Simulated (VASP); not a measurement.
# TmSb (u2) (Fm-3m) in VASP: single point with PBEsol+U

Aim: the single point of TmSb (u2) with PBEsol+U.

All numbers are computed with VASP 6.6.1; they aren't measurements. Logs are shortened: lines on timing, memory, paths and dates and some standing lists are left out, and cuts for length are marked.

## Step 1: Starting point

The structure is cubic, space group Fm-3m (No. 225). Conventional cell: a = 6.216 Å, b = 6.216 Å, c = 6.216 Å, α = 90.00°, β = 90.00°, γ = 90.00°. Tm (site symmetry m-3m) is surrounded by 6 Sb at 3.11 Å. Around Sb (site symmetry m-3m) lie 6 Tm at 3.11 Å.

## Step 2: Single point, PBEsol+U, collinear spin, typed start

INCAR reads:

```
ALGO = Normal
EDIFF = 1E-7
ENCUT = 520
GGA = PS
ISIF = 2
ISMEAR = 0
ISPIN = 2
LASPH = True
LCHARG = True
LDAU = True
LDAUJ = 0 0
LDAUL = 3 -1
LDAUPRINT = 1
LDAUTYPE = 2
LDAUU = 6 0
LELF = True
LMAXMIX = 6
LORBIT = 11
LREAL = False
LVHAR = True
LWAVE = False
MAGMOM = 1.21 0
NBANDS = 25
NELM = 150
PREC = Accurate
SIGMA = 0.1
```

KPOINTS reads:

```
k-points
0
Gamma
  12 12 12
```

POSCAR reads:

```
TmSb
1.0
    0.0000000000      3.1077912873      3.1077912873
    3.1077912873      0.0000000000      3.1077912873
    3.1077912873      3.1077912873      0.0000000000
Tm Sb
1 1
Direct
    0.5000000000      0.5000000000      0.5000000000
    0.0000000000      0.0000000000      0.0000000000
```

Potentials or basis: VASP PAW PBE potentials, release 64 (Tm, Sb).

Run with:

```console
cat potpaw_PBE.64/Tm/POTCAR potpaw_PBE.64/Sb/POTCAR > POTCAR
mpirun -np 1 vasp_std > vasp.out
```

OUTCAR:

```text
EDIFF = 1E-7
   ENCUT = 520
   GGA = PS
   ISIF = 2
   ISMEAR = 0
   ISPIN = 2
   LASPH = True
   LORBIT = 11
   LREAL = False
   NELM = 150
   PREC = Accurate

 ion  position               nearest neighbor table
   1  0.500  0.500  0.500-   2 3.11   2 3.11   2 3.11   2 3.11   2 3.11   2 3.11
   2  0.000  0.000  0.000-   1 3.11   1 3.11   1 3.11   1 3.11   1 3.11   1 3.11

  LATTYP: Found a face centered cubic cell.
 ALAT       =     6.2155825746

  Lattice vectors:

 A1 = (   0.0000000000,   3.1077912873,   3.1077912873)
 A2 = (   3.1077912873,   0.0000000000,   3.1077912873)
 A3 = (   3.1077912873,   3.1077912873,   0.0000000000)

Analysis of symmetry for initial positions (statically):
=====================================================================
 Subroutine PRICEL returns:
 Original cell was already a primitive cell.

 Routine SETGRP: Setting up the symmetry group for a
 face centered cubic supercell.

 Subroutine GETGRP returns: Found 48 space group operations
 (whereof 48 operations were pure point group operations)
 out of a pool of 48 trial point group operations.

The static configuration has the point symmetry O_h .

Analysis of symmetry for dynamics (positions and initial velocities):
=====================================================================
 Subroutine PRICEL returns:
 Original cell was already a primitive cell.

 Routine SETGRP: Setting up the symmetry group for a
 face centered cubic supercell.

 Subroutine GETGRP returns: Found 48 space group operations
 (whereof 48 operations were pure point group operations)
 out of a pool of 48 trial point group operations.

The dynamic configuration has the point symmetry O_h .

Analysis of structural, dynamic, and magnetic symmetry:
=====================================================================
 Subroutine PRICEL returns:
 Original cell was already a primitive cell.

[... 186 lines left out ...]
  o =  0.9866  v =  0.0000  0.0000 -0.0000  0.0000  0.7906  0.0004  0.6124  0.0000  0.0000  0.0000  0.0000  0.0000  0.0000  0.0000      0.0000  0.0000  0.0000  0.0000  0.0000  0.0000  0.0000  0.0000  0.0000  0.0000  0.0000  0.0000  0.0000  0.0000
  o =  0.9866  v = -0.6124 -0.0000  0.7906  0.0000  0.0000  0.0000  0.0000  0.0000  0.0000  0.0000  0.0000  0.0000  0.0000  0.0000      0.0000  0.0000  0.0000  0.0000  0.0000  0.0000  0.0000  0.0000  0.0000  0.0000  0.0000  0.0000  0.0000  0.0000
  o =  0.9906  v =  0.0000  0.0000  0.0000  0.0000  0.0000  0.0000  0.0000  0.0000 -0.0000 -0.0000 -0.0000 -0.0000  1.0000 -0.0000      0.0000  0.0000  0.0000  0.0000  0.0000  0.0000  0.0000  0.0000  0.0000  0.0000  0.0000  0.0000  0.0000  0.0000
  o =  0.9906  v =  0.0000  0.0000  0.0000  0.0000  0.0000  0.0000  0.0000  0.6124 -0.0000 -0.7906 -0.0000 -0.0000 -0.0000  0.0000      0.0000  0.0000  0.0000  0.0000  0.0000  0.0000  0.0000  0.0000  0.0000  0.0000  0.0000  0.0000  0.0000  0.0000
  o =  0.9906  v =  0.0000  0.0000  0.0000  0.0000  0.0000  0.0000  0.0000  0.0000  0.0000  0.0000  0.0000 -0.7906 -0.0000 -0.6124      0.0000  0.0000  0.0000  0.0000  0.0000  0.0000  0.0000  0.0000  0.0000  0.0000  0.0000  0.0000  0.0000  0.0000
  o =  0.9937  v =  0.0000  0.0000  0.0000  0.0000  0.0000  0.0000  0.0000  0.0000 -1.0000  0.0000  0.0000 -0.0000 -0.0000 -0.0000      0.0000  0.0000  0.0000  0.0000  0.0000  0.0000  0.0000  0.0000  0.0000  0.0000  0.0000  0.0000  0.0000  0.0000

 number of electron      27.9999997 magnetization      -1.2732757

 Free energy of the ion-electron system (eV)
  ---------------------------------------------------
  ext. energy  EPLUGINS =         0.00000000
  ---------------------------------------------------
  free energy    TOTEN  =        -9.46750235 eV

  energy without entropy =       -9.45548591  energy(sigma->0) =       -9.46149413

 E-fermi :   3.3966     XC(G=0):  -9.9751

 val. band max:        3.3871842365   @ k =   0.3333   0.1667   0.0000
 cond. band min:       3.4080995989   @ k =   0.4167   0.1667   0.0000
 fundamental gap:      0.0209153624
 Fermi energy:         3.3965722582

 spin component 1

 k-point     1 :       0.0000    0.0000    0.0000
  band No.  band energies     occupation
      1     -44.7315      1.00000
      2     -18.2715      1.00000
      3     -18.2715      1.00000
      4     -18.2715      1.00000
      5      -5.8221      1.00000
      6       2.3580      1.00000
[... 1337 lines left out ...]
     24      13.4302      0.00000
     25      15.4875      0.00000

 [... further k-points ...]

------------------------ aborting loop because EDIFF is reached ----------------------------------------

  FORCE on cell =-STRESS in cart. coord.  units (eV):
  Direction    XX          YY          ZZ          XY          YZ          ZX
  --------------------------------------------------------------------------------------
  -------------------------------------------------------------------------------------
  Total       -0.1168278     -0.1168278     -0.1168278      0.0000000      0.0000000     -0.0000000
  in kB       -3.1179658     -3.1179658     -3.1179658      0.0000000      0.0000000     -0.0000000
  external PRESSURE =      -3.1179658 kB  Pullay stress =       0.0000000 kB

 VOLUME and BASIS-vectors are now :
 -----------------------------------------------------------------------------
  energy-cutoff  :      520.00
  volume of cell :       60.03
      direct lattice vectors                 reciprocal lattice vectors
     0.000000000  3.107791287  3.107791287    -0.160885965  0.160885965  0.160885965
     3.107791287  0.000000000  3.107791287     0.160885965 -0.160885965  0.160885965
     3.107791287  3.107791287  0.000000000     0.160885965  0.160885965 -0.160885965

 POSITION                                       TOTAL-FORCE (eV/Angst)
 -----------------------------------------------------------------------------------
      3.10779      3.10779      3.10779         0.000000      0.000000     -0.000000
      0.00000      0.00000      0.00000        -0.000000     -0.000000      0.000000
 -----------------------------------------------------------------------------------
    total drift:                                0.000000      0.000000      0.000000

  FREE ENERGIE OF THE ION-ELECTRON SYSTEM (eV)
  ---------------------------------------------------
  free  energy   TOTEN  =        -9.4675023487 eV

  energy  without entropy=       -9.4554859083  energy(sigma->0) =       -9.46149413

 total charge

# of ion       s       p       d       f       tot
--------------------------------------------------
    1        2.113   5.987   0.373  12.653  21.125
    2        1.143   1.373   0.011   0.000   2.527
--------------------------------------------------
tot          3.255   7.360   0.383  12.653  23.652

 magnetization (x)

# of ion       s       p       d       f       tot
--------------------------------------------------
    1       -0.002   0.012  -0.014  -1.182  -1.185
    2       -0.000  -0.022  -0.000   0.000  -0.022
--------------------------------------------------
tot         -0.002  -0.010  -0.014  -1.182  -1.208
```

stdout:

```text
POSCAR found type information on POSCAR TmSb
 POSCAR found :  2 types and       2 ions
 scaLAPACK will be used
 -----------------------------------------------------------------------------
|                                                                             |
|                                                                             |
|     You enforced a specific xc type in the INCAR file but a different       |
|     I HOPE YOU KNOW WHAT YOU ARE DOING!                                     |
|                                                                             |
 -----------------------------------------------------------------------------

 LDA part: xc-table for (Slater+PW92), standard interpolation
 POSCAR, INCAR and KPOINTS ok, starting setup
 FFT: planning ... GRIDC
 FFT: planning ... GRID_SOFT
 FFT: planning ... GRID
 WAVECAR not read
 entering main loop
```

It took 38 min on 1 thread of Intel Xeon Platinum 8488C (Sapphire Rapids), shared host; peak memory 0.4 GiB.

What came out:

```yaml
Free_energy: -9.4675 eV
Pressure: -0.3 GPa
Band_gap_on_the_k_mesh: none (metal or under the smearing width)
Net_moment: -1.27 μB per cell
Site_moments: Tm -1.19; Sb -0.02 μB
Valence_electrons_inside_the_program's_atomic_spheres: Tm 21.12; Sb 2.53
```

Eigenvalues of the final occupation matrices:
| site | spin | trace | eigenvalues |
| --- | --- | --- | --- |
| site 1 f | 1 | 5.74 | 0.00 0.93 0.93 0.93 0.99 0.99 0.99 |
| site 1 f | 2 | 6.92 | 0.99 0.99 0.99 0.99 0.99 0.99 0.99 |

Caveat: the magnetic or orbital state may not be the lowest; the PAW data sets were made with another functional, which shifts forces and pressure a little; spin-orbit coupling is left out, which moves the levels of the heavy elements. The state reached can hang on the start; a lower one may exist.
